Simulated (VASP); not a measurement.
Input of a VASP 6.6.1 run:

Contents of INCAR:

```
SYSTEM = SbAs
  PREC = Accurate
  ENCUT = 600
  EDIFF = 1E-7
  ISMEAR = 0
  SIGMA = 0.03
  LREAL = .False.
  LASPH = .True.
  NELM = 80
  ALGO = Normal
  ISIF = 3
  LWAVE = .False.
  LCHARG = .False.
  GGA = MK
  LUSE_VDW = .True.
  AGGAC = 0.0
  PARAM1 = 0.1234
  PARAM2 = 1.0
  IBRION = 2
  NSW = 90
  EDIFFG = -0.005
```

Contents of KPOINTS:

```
regular mesh
0
Gamma
  12 12 10
  0 0 0
```

Contents of POSCAR:

```
SbAs                                    
1.0
    2.0463901210      1.1814838872      3.5936625047
   -2.0463901210      1.1814838872      3.5936625047
    0.0000000000     -2.3629677744      3.5936625047
  Sb              As            
     1     1
Direct
     0.2326619465218245    0.2326619465218245    0.2326619465218247
     0.7673360534781734    0.7673360534781734    0.7673360534781734
```

Potentials or basis: VASP PAW PBE potentials, release 64 (Sb, As).

Command:

```console
$ cat potpaw_PBE.64/Sb/POTCAR potpaw_PBE.64/As/POTCAR > POTCAR
$ mpirun -np 1 vasp_std > vasp.out
```

(1) What does it give for the relaxed cell?

(2) Predict the space group after relaxing (to 0.05 Å).

(3) What does it give for the relaxed volume?

Answers

(1) a = 4.302 Å, b = 4.302 Å, c = 4.302 Å, α = 56.82°, β = 56.82°, γ = 56.82°.

(2) R3m (No. 160).

(3) 26.09 Å³/atom.

Caveat: the PAW data sets were made with another functional, which shifts forces and pressure a little.

Time and hardware: the optB86b-vdW cell relaxation behind this (2 atoms in its input) needed 4.2 min of wall time on one MPI rank of Intel Xeon 6975P-C (Granite Rapids). The host was shared with other jobs, which can slow a run.
